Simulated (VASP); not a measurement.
# How U changes TaMn

Aim: follow the moments and the gap of TaMn as U grows. The cell is invented: it takes the structure of a Materials Project entry for VCr (space group 65 there), with all of its atoms replaced by other elements, volume scaled by an estimate. It may not be a known or stable phase.

Method: PBE, spin-polarised from a ferromagnetic start (one magnetic atom a cell); plane waves and PAW (Ta, Mn), in the first sound run; inputs show where later runs differ, in VASP 6.6.1.

Report form: the programs' logs are mostly left out.

### 1. Set-up

The structure is orthorhombic, space group Cmmm (No. 65). Conventional cell: a = 3.055 Å, b = 4.421 Å, c = 4.212 Å, α = 90.00°, β = 90.00°, γ = 90.00°. Nearest to Ta lie 4 Mn at 2.60 Å and 4 Ta at 2.69 Å. Nearest to Mn lie 4 Ta at 2.60 Å and 4 Mn at 2.69 Å. It derives from VCr. It takes the structure of a Materials Project entry for VCr (space group 65 there), with all of its atoms replaced by other elements, volume scaled by an estimate. Farther neighbours are not listed.

As a file:

```cif
data_structure
_symmetry_space_group_name_H-M 'P 1'
_symmetry_Int_Tables_number 1
_cell_length_a 2.6871
_cell_length_b 2.6871
_cell_length_c 4.2121
_cell_angle_alpha 90.000
_cell_angle_beta 90.000
_cell_angle_gamma 110.709
_cell_volume 28.45
loop_
_atom_site_label
_atom_site_type_symbol
_atom_site_fract_x
_atom_site_fract_y
_atom_site_fract_z
_atom_site_occupancy
Ta1 Ta 0.50000 0.50000 0.50000 1
Mn2 Mn 0.00000 0.00000 0.00000 1
```

### 2. Relax in the ferromagnetic state

All later runs share one geometry, relaxed here from a start with parallel moments; where they turned over, the text says so.

INCAR reads:

```
SYSTEM = TaMn
PREC = Accurate
ENCUT = 350
EDIFF = 1E-05
NELM = 120
ISMEAR = 1
SIGMA = 0.1
LREAL = .FALSE.
ALGO = Normal
GGA = PE
NBANDS = 13
ISPIN = 2
MAGMOM = 0 4
LMAXMIX = 4
LORBIT = 11
LWAVE = .FALSE.
LCHARG = .FALSE.
IBRION = 2
NSW = 40
ISIF = 3
EDIFFG = -0.02
POTIM = 0.4
```

POSCAR reads:

```
TaMn
1.0
    1.5276110000     -2.2106570000      0.0000000000
    1.5276110000      2.2106570000      0.0000000000
    0.0000000000      0.0000000000      4.2121010000
Ta Mn
1 1
Direct
    0.5000000000      0.5000000000      0.5000000000
    0.0000000000      0.0000000000      0.0000000000
```

KPOINTS reads:

```
Automatic mesh
0
Gamma
9 9 5
0 0 0
```

The projector-augmented-wave data sets are Ta and Mn (PBE family, release 64).

Started as:

```bash
$ mpirun -np 1 vasp_std
```

The job ended after 3 min (1 MPI rank of AMD EPYC 7R43, shared host; peak memory 0.12 GiB).

The magnetic state follows from one typed start and may not be the lowest. The k-mesh is coarse for a metal. LASPH is off, so gradient terms of the non-spherical density inside the spheres are left out; for open d or f shells this can shift gaps and moments. The data sets Ta and Mn keep the semicore shell frozen, which is cheaper and a little less accurate. The run keeps the 8 symmetry operations of its start, so it cannot find a distortion of lower symmetry.

The steps of the relaxation:

```tsv
step	energy less that of the first step (eV)	largest force (eV/Å)	pressure (GPa)	volume (Å³)
1	0.0000	0.0000	3.79	28.45
2	-0.0430	0.0000	-3.57	29.55
3	-0.0459	0.0000	-4.26	29.68
4	-0.0651	0.0000	1.52	28.92
5	-0.0669	0.0000	0.22	29.09
6	-0.0669	0.0000	0.07	29.10
7	-0.0670	0.0000	0.16	29.12
8	-0.0670	0.0000	-0.30	29.18
9	-0.0671	0.0000	-0.44	29.15
10	-0.0671	0.0000	-0.26	29.13
11	-0.0671	0.0000	0.16	29.08
```

```tsv
conventional cell, symmetrised	before	after	change
a (Å)	3.055	3.161	+3.5 %
b (Å)	4.421	4.594	+3.9 %
c (Å)	4.212	4.006	-4.9 %
volume (Å³/atom)	14.22	14.54	+2.2 %
```

The relaxed structure:

```xyz
2
Lattice="1.5804 -2.2971 0.0000 1.5804 2.2971 0.0000 0.0000 0.0000 4.0057" Properties=species:S:1:pos:R:3 pbc="T T T"
Ta    1.5804    0.0000    2.0028
Mn    0.0000    0.0000    0.0000
```

This step gave:

```
electronic cycles                                 : 82
electrons                                         : 12
free energy (TOTEN)                               : -20.74 eV
energy at zero smearing                           : -20.74 eV
Fermi energy                                      : 6.291 eV
moment of the cell, from the last line of the log : 0.4796 μB
labelled metallic, from the levels on this mesh   : yes
```

Spin moment in the PAW sphere by atom:

```tsv
atom	spin moment in the PAW sphere (μB)
Ta1	-0.268
Mn2	0.721
```

The run ended after 11 ionic steps, 0.067 eV below its first step, once forces and stress met EDIFFG = -0.02.

The moments started parallel as typed, but sizeable ones ended with both signs, so this is no ferromagnetic state.

### 3. Series over U, start order fm, U 0

This step: PBE, spin-polarised from a ferromagnetic start; plane waves and PAW (Ta, Mn); invented cell (VASP 6.6.1).

System of this step: TaMn. It takes space group Cmmm (No. 65, orthorhombic). The conventional cell has a = 3.161 Å, b = 4.594 Å, c = 4.006 Å, α = 90.00°, β = 90.00°, γ = 90.00°. Nearest to Ta lie 4 Mn at 2.55 Å and 4 Ta at 2.79 Å. Nearest to Mn lie 4 Ta at 2.55 Å and 4 Mn at 2.79 Å. it takes the structure of a Materials Project entry for VCr (space group 65 there), with all of its atoms replaced by other elements, volume scaled by an estimate. Farther neighbours are not listed.

U penalises partly filled orbitals; repeating the run over U shows how far moments and gap depend on it.

INCAR reads:

```
SYSTEM = TaMn
PREC = Accurate
ENCUT = 350
EDIFF = 1E-06
NELM = 150
ISMEAR = 1
SIGMA = 0.1
LREAL = .FALSE.
ALGO = Normal
GGA = PE
NBANDS = 20
ISPIN = 2
MAGMOM = 0 0 4 4
LMAXMIX = 4
LORBIT = 11
LWAVE = .FALSE.
LCHARG = .FALSE.
AMIX = 0.2
BMIX = 1E-04
AMIX_MAG = 0.8
BMIX_MAG = 1E-04
NEDOS = 1200
```

POSCAR reads:

```
TaMn
1.0
    1.5803998169     -2.2971203963      0.0000000000
    1.5803998169      2.2971203963      0.0000000000
    0.0000000000      0.0000000000      8.0113817428
Ta Mn
2 2
Direct
    0.5000000000      0.5000000000      0.2500000000
    0.5000000000      0.5000000000      0.7500000000
    0.0000000000      0.0000000000      0.0000000000
    0.0000000000      0.0000000000      0.5000000000
```

KPOINTS reads:

```
Automatic mesh
0
Gamma
7 7 2
0 0 0
```

Started as:

```bash
$ mpirun -np 1 vasp_std
```

The job ended after 68 s (1 MPI rank; peak memory 0.14 GiB).

This step gave:

* electronic cycles: 18
* electrons: 24
* free energy (TOTEN): -41.46 eV
* energy at zero smearing: -41.46 eV
* Fermi energy: 6.351 eV
* moment of the cell, from the last line of the log: 0.7383 μB

Spin moment in the PAW sphere by atom:

```tsv
atom	spin moment in the PAW sphere (μB)
Ta1	-0.197
Ta2	-0.197
Mn3	0.548
Mn4	0.548
```

Energy at zero smearing: -41.46001 eV.

The run ends at a pressure of -0.24 GPa.

### 4. Series over U, start order AFM, U 0

This step: PBE, spin-polarised from an antiferromagnetic start; plane waves and PAW (Ta, Mn); invented cell (VASP 6.6.1).

Edit INCAR of step 3 so:

```diff
@@ -10,5 +10,5 @@
 GGA = PE
-NBANDS = 20
+NBANDS = 28
 ISPIN = 2
-MAGMOM = 0 0 4 4
+MAGMOM = 0 0 4 -4
 LMAXMIX = 4
```

POSCAR is that of step 3.

KPOINTS is that of step 3.

Started as:

```bash
$ mpirun -np 1 vasp_std
```

Wall time 94 s (1 MPI rank); peak memory 0.15 GiB.

This step gave:

```
electronic cycles       : 19
free energy (TOTEN)     : -41.45 eV
energy at zero smearing : -41.45 eV
Fermi energy            : 6.316 eV
DOS at the Fermi level  : 3.812 states/eV/cell
```

Spin moment in the PAW sphere by atom:

```tsv
atom	spin moment in the PAW sphere (μB)
Ta1	0.000
Ta2	0.000
Mn3	0.403
Mn4	-0.403
```

The density of states has structure finer than the step of the table below, so its rows give means over 0.5 eV, whole bins alone (the curve runs from -9.32 to 7.99 eV). Peaks (eV: height): total up = total down -1.98: 5.78, -1.56: 5.44, -1.29: 4.64, 0.67: 4.54; Ta s up = Ta s down -6.82: 0.360, -5.51: 0.679, -4.51: 0.776, -4.31: 0.431; Ta p up = Ta p down -1.98: 0.354, -1.56: 0.322, -1.15: 0.439, 7.49: 0.300; Ta d up = Ta d down -1.98: 1.95, 3.08: 1.58, 4.30: 2.55, 5.24: 1.78; Mn d up = Mn d down -1.98: 2.89, -1.56: 3.02, -1.29: 2.57, 0.67: 3.14.

Table of density of states by energy, zero at the Fermi level; means over each step; values in states/eV/cell:

```tsv
energy (eV)	total up = total down	Ta s up = Ta s down	Ta p up = Ta p down	Ta d up = Ta d down	Mn d up = Mn d down
-9.0	0	0	0	0	0
-8.5	0.00261	0.00153	0	8.0e-6	0
-8.0	0.0210	0.0122	1.2e-5	8.8e-5	4.8e-5
-7.5	0.170	0.0937	0.00583	0.00161	4.3e-4
-7.0	0.171	0.0930	0.0101	0.00370	0.00122
-6.5	0.137	0.0717	0.0104	0.00360	7.4e-4
-6.0	0.266	0.121	0.0241	0.0125	0.00375
-5.5	0.508	0.238	0.0463	0.0509	0.0185
-5.0	0.207	0.0621	0.0213	0.0460	0.0128
-4.5	1.38	0.333	0.106	0.426	0.172
-4.0	1.70	0.158	0.112	0.674	0.335
-3.5	1.91	0.131	0.0978	0.830	0.466
-3.0	1.75	0.105	0.0946	0.656	0.587
-2.5	1.73	0.0295	0.104	0.605	0.784
-2.0	3.75	0.0242	0.194	1.29	1.90
-1.5	4.02	0.0275	0.239	1.02	2.27
-1.0	3.42	0.0467	0.308	0.800	1.90
-0.5	1.78	0.0144	0.169	0.385	0.985
0.0	2.05	0.0236	0.113	0.293	1.43
0.5	3.23	0.0305	0.100	0.712	2.15
1.0	1.97	0.0239	0.0636	0.479	1.27
1.5	1.68	0.00827	0.149	0.569	0.806
2.0	1.88	0.0227	0.110	0.760	0.857
2.5	1.94	0.0283	0.128	0.827	0.822
3.0	1.59	0.0282	0.0619	1.05	0.370
3.5	1.75	0.0402	0.0314	1.10	0.437
4.0	1.55	0.0136	0.0547	1.16	0.237
4.5	1.47	0.00607	0.0619	1.10	0.183
5.0	0.808	0.0140	0.0467	0.591	0.0923
5.5	0.983	0.0447	0.121	0.550	0.123
6.0	0.801	0.0130	0.118	0.463	0.107
6.5	0.663	0.0201	0.108	0.352	0.0626
7.0	0.832	0.0305	0.143	0.338	0.119
7.5	0.756	0.0356	0.111	0.291	0.0795
```

Energy at zero smearing: -41.45100 eV.

### 5. Series over U, start order fm, U 3

This step: PBE, DFT+U (Mn d 3 eV), spin-polarised from a ferromagnetic start; plane waves and PAW (Ta, Mn); invented cell (VASP 6.6.1).

Edit INCAR of step 4 so:

```diff
@@ -10,5 +10,12 @@
 GGA = PE
-NBANDS = 28
+NBANDS = 20
 ISPIN = 2
-MAGMOM = 0 0 4 -4
+MAGMOM = 0 0 4 4
+LDAU = .TRUE.
+LDAUTYPE = 2
+LDAUL = -1 2
+LDAUU = 0 3
+LDAUJ = 0 0
+LDAUPRINT = 1
+LASPH = .TRUE.
 LMAXMIX = 4
```

POSCAR is that of step 4.

KPOINTS is that of step 4.

Started as:

```bash
$ mpirun -np 1 vasp_std
```

Elapsed: 92 s, on 1 MPI rank; peak memory 0.14 GiB.

A U on the itinerant d states of such a compound is hard to justify; it moves the bands at the Fermi level and favours large moments.

Spin moment in the PAW sphere by atom:

```tsv
atom	spin moment in the PAW sphere (μB)
Ta1	-0.71
Ta2	-0.71
Mn3	3.27
Mn4	3.27
```

Energy at zero smearing: -35.72949 eV.

### 6. Series over U, start order AFM, U 3

This step: PBE, DFT+U (Mn d 3 eV), spin-polarised from an antiferromagnetic start; plane waves and PAW (Ta, Mn); invented cell (VASP 6.6.1).

Edit INCAR of step 5 so:

```diff
@@ -10,5 +10,5 @@
 GGA = PE
-NBANDS = 20
+NBANDS = 28
 ISPIN = 2
-MAGMOM = 0 0 4 4
+MAGMOM = 0 0 4 -4
 LDAU = .TRUE.
```

POSCAR is that of step 5.

KPOINTS is that of step 5.

Started as:

```bash
$ mpirun -np 1 vasp_std
```

Run time: 2 min. Hardware: 1 MPI rank; peak memory 0.15 GiB.

Spin moment in the PAW sphere by atom:

```tsv
atom	spin moment in the PAW sphere (μB)
Ta1	0.00
Ta2	0.00
Mn3	3.13
Mn4	-3.13
```

Energy at zero smearing: -35.75218 eV.

The run ends at a pressure of 21.70 GPa.

### 7. Series over U, start order fm, U 4

This step: PBE, DFT+U (Mn d 4 eV), spin-polarised from a ferromagnetic start; plane waves and PAW (Ta, Mn); invented cell (VASP 6.6.1).

Edit INCAR of step 6 so:

```diff
@@ -10,10 +10,10 @@
 GGA = PE
-NBANDS = 28
+NBANDS = 20
 ISPIN = 2
-MAGMOM = 0 0 4 -4
+MAGMOM = 0 0 4 4
 LDAU = .TRUE.
-LDAUTYPE = 2
+LDAUTYPE = 1
 LDAUL = -1 2
-LDAUU = 0 3
-LDAUJ = 0 0
+LDAUU = 0 4
+LDAUJ = 0 0.5
 LDAUPRINT = 1
```

POSCAR is that of step 6.

KPOINTS is that of step 6.

Started as:

```bash
$ mpirun -np 1 vasp_std
```

Run time: 88 s. Hardware: 1 MPI rank; peak memory 0.14 GiB.

Energy at zero smearing: -35.05596 eV.

The run ends at a pressure of 26.89 GPa.

### 8. Series over U, start order AFM, U 4

This step: PBE, DFT+U (Mn d 4 eV), spin-polarised from an antiferromagnetic start; plane waves and PAW (Ta, Mn); invented cell (VASP 6.6.1).

Edit INCAR of step 7 so:

```diff
@@ -12,3 +12,3 @@
 ISPIN = 2
-MAGMOM = 0 0 4 4
+MAGMOM = 0 0 4 -4
 LDAU = .TRUE.
```

POSCAR is that of step 7.

KPOINTS is that of step 7.

Started as:

```bash
$ mpirun -np 1 vasp_std
```

The job ended after 7.6 min (1 MPI rank; peak memory 0.15 GiB).

Energy at zero smearing: -35.06882 eV.

The run ends at a pressure of 23.93 GPa.

### 9. Series over U, start order fm, U 5

This step: PBE, DFT+U (Mn d 5 eV), spin-polarised from a ferromagnetic start; plane waves and PAW (Ta, Mn); invented cell (VASP 6.6.1).

Edit INCAR of step 8 so:

```diff
@@ -12,8 +12,8 @@
 ISPIN = 2
-MAGMOM = 0 0 4 -4
+MAGMOM = 0 0 4 4
 LDAU = .TRUE.
-LDAUTYPE = 1
+LDAUTYPE = 2
 LDAUL = -1 2
-LDAUU = 0 4
-LDAUJ = 0 0.5
+LDAUU = 0 5
+LDAUJ = 0 0
 LDAUPRINT = 1
```

POSCAR is that of step 8.

KPOINTS is that of step 8.

Started as:

```bash
$ mpirun -np 1 vasp_std
```

The job ended after 84 s (1 MPI rank; peak memory 0.14 GiB).

Spin moment in the PAW sphere by atom:

```tsv
atom	spin moment in the PAW sphere (μB)
Ta1	-0.77
Ta2	-0.77
Mn3	3.79
Mn4	3.79
```

Energy at zero smearing: -33.29647 eV.

The run ends at a pressure of 33.64 GPa.

### 10. Series over U, start order AFM, U 5

This step: PBE, DFT+U (Mn d 5 eV), spin-polarised from an antiferromagnetic start; plane waves and PAW (Ta, Mn); invented cell (VASP 6.6.1).

Edit INCAR of step 9 so:

```diff
@@ -10,5 +10,5 @@
 GGA = PE
-NBANDS = 20
+NBANDS = 28
 ISPIN = 2
-MAGMOM = 0 0 4 4
+MAGMOM = 0 0 4 -4
 LDAU = .TRUE.
```

POSCAR is that of step 9.

KPOINTS is that of step 9.

Started as:

```bash
$ mpirun -np 1 vasp_std
```

The job ended after 1.8 min (1 MPI rank; peak memory 0.15 GiB).

Spin moment in the PAW sphere by atom:

```tsv
atom	spin moment in the PAW sphere (μB)
Ta1	0.00
Ta2	0.00
Mn3	3.87
Mn4	-3.87
```

Energy at zero smearing: -33.31127 eV.

The run ends at a pressure of 34.84 GPa.

### 11. Series over U, start order fm, U 8

This step: PBE, DFT+U (Mn d 8 eV), spin-polarised from a ferromagnetic start; plane waves and PAW (Ta, Mn); invented cell (VASP 6.6.1).

Edit INCAR of step 10 so:

```diff
@@ -12,3 +12,3 @@
 ISPIN = 2
-MAGMOM = 0 0 4 -4
+MAGMOM = 0 0 4 4
 LDAU = .TRUE.
@@ -16,3 +16,3 @@
 LDAUL = -1 2
-LDAUU = 0 5
+LDAUU = 0 8
 LDAUJ = 0 0
```

POSCAR is that of step 10.

KPOINTS is that of step 10.

Started as:

```bash
$ mpirun -np 1 vasp_std
```

Run time: 98 s. Hardware: 1 MPI rank; peak memory 0.15 GiB.

Energy at zero smearing: -30.70825 eV.

The run ends at a pressure of 44.69 GPa.

### 12. Series over U, start order AFM, U 8

This step: PBE, DFT+U (Mn d 8 eV), spin-polarised from an antiferromagnetic start; plane waves and PAW (Ta, Mn); invented cell (VASP 6.6.1).

Edit INCAR of step 11 so:

```diff
@@ -12,3 +12,3 @@
 ISPIN = 2
-MAGMOM = 0 0 4 4
+MAGMOM = 0 0 4 -4
 LDAU = .TRUE.
```

POSCAR is that of step 11.

KPOINTS is that of step 11.

Started as:

```bash
$ mpirun -np 1 vasp_std
```

Wall time 98 s (1 MPI rank); peak memory 0.15 GiB.

Energy at zero smearing: -30.81164 eV.

The run ends at a pressure of 44.67 GPa.

### 13. Summary

This step: DFT+U series, PBE; plane waves and PAW; invented cell (VASP 6.6.1).

Derived from the runs above.

Energies at different U are not comparable. U series, by row:

```tsv
U (eV)	J (eV)	LDAUTYPE	start	energy (eV/atom)	mean moment (μB)	gap on the mesh (eV)	pressure (GPa)
0	0	-	fm	-10.37	0.548	0	-0.2355
0	0	-	afm	-10.36	0.403	0	-0.6649
3	0	2	fm	-8.932	3.266	0	23.27
3	0	2	afm	-8.938	3.131	0	21.7
4	0.5	1	fm	-8.764	3.463	0	26.89
4	0.5	1	afm	-8.767	3.263	0	23.93
5	0	2	fm	-8.324	3.789	0	33.64
5	0	2	afm	-8.328	3.872	0	34.84
8	0	2	fm	-7.677	4.267	0	44.69
8	0	2	afm	-7.703	4.305	0	44.67
```

### 14. Summary of results

```yaml
u_0_ev_j_0_ev_fm_start: mean size of the moments 0.55 μB
u_0_ev_j_0_ev_afm_start: mean size of the moments 0.40 μB
u_3_ev_j_0_ev_fm_start: mean size of the moments 3.27 μB
u_3_ev_j_0_ev_afm_start: mean size of the moments 3.13 μB
u_4_ev_j_0p5_ev_fm_start: mean size of the moments 3.46 μB
u_4_ev_j_0p5_ev_afm_start: mean size of the moments 3.26 μB
u_5_ev_j_0_ev_fm_start: mean size of the moments 3.79 μB
u_5_ev_j_0_ev_afm_start: mean size of the moments 3.87 μB
u_8_ev_j_0_ev_fm_start: mean size of the moments 4.27 μB
u_8_ev_j_0_ev_afm_start: mean size of the moments 4.30 μB
```

**Reading.** For the ferromagnetic start without J, from U = 0 to 8 eV the mean moment goes from 0.55 to 4.27 μB, the cell stays metallic, and the pressure goes from -0.2 to 44.7 GPa. At U = 3, 4, 5 and 8 eV the other start ends lower in energy than the ferromagnetic one, so this line doesn't follow the lower state. The run without U also lacks LASPH, so its row differs in more than U. A jump between neighbouring rows can also mean that the runs ended in different spin or orbital states. U acts inside the PAW spheres, so the same number means something else in a code with other projectors.

[Lines on the potential files, build, host, timing and source positions are cut from VASP's logs without a mark.]

[Logs are printed without paths, hosts, clocks, repeated set-up lines and the standing remarks that a program may print on its own settings, such as how far it seeks lower states.]

[Hosts, paths, dates, database ids (printed as entryN), source tags and the programs' standing remarks are cut or masked in the printed files.]

[In band tables of VASP the shares of atoms and orbitals are scaled to a sum of 1 inside the atoms' spheres.]

[Runs that stopped without an error message from VASP are left out.]
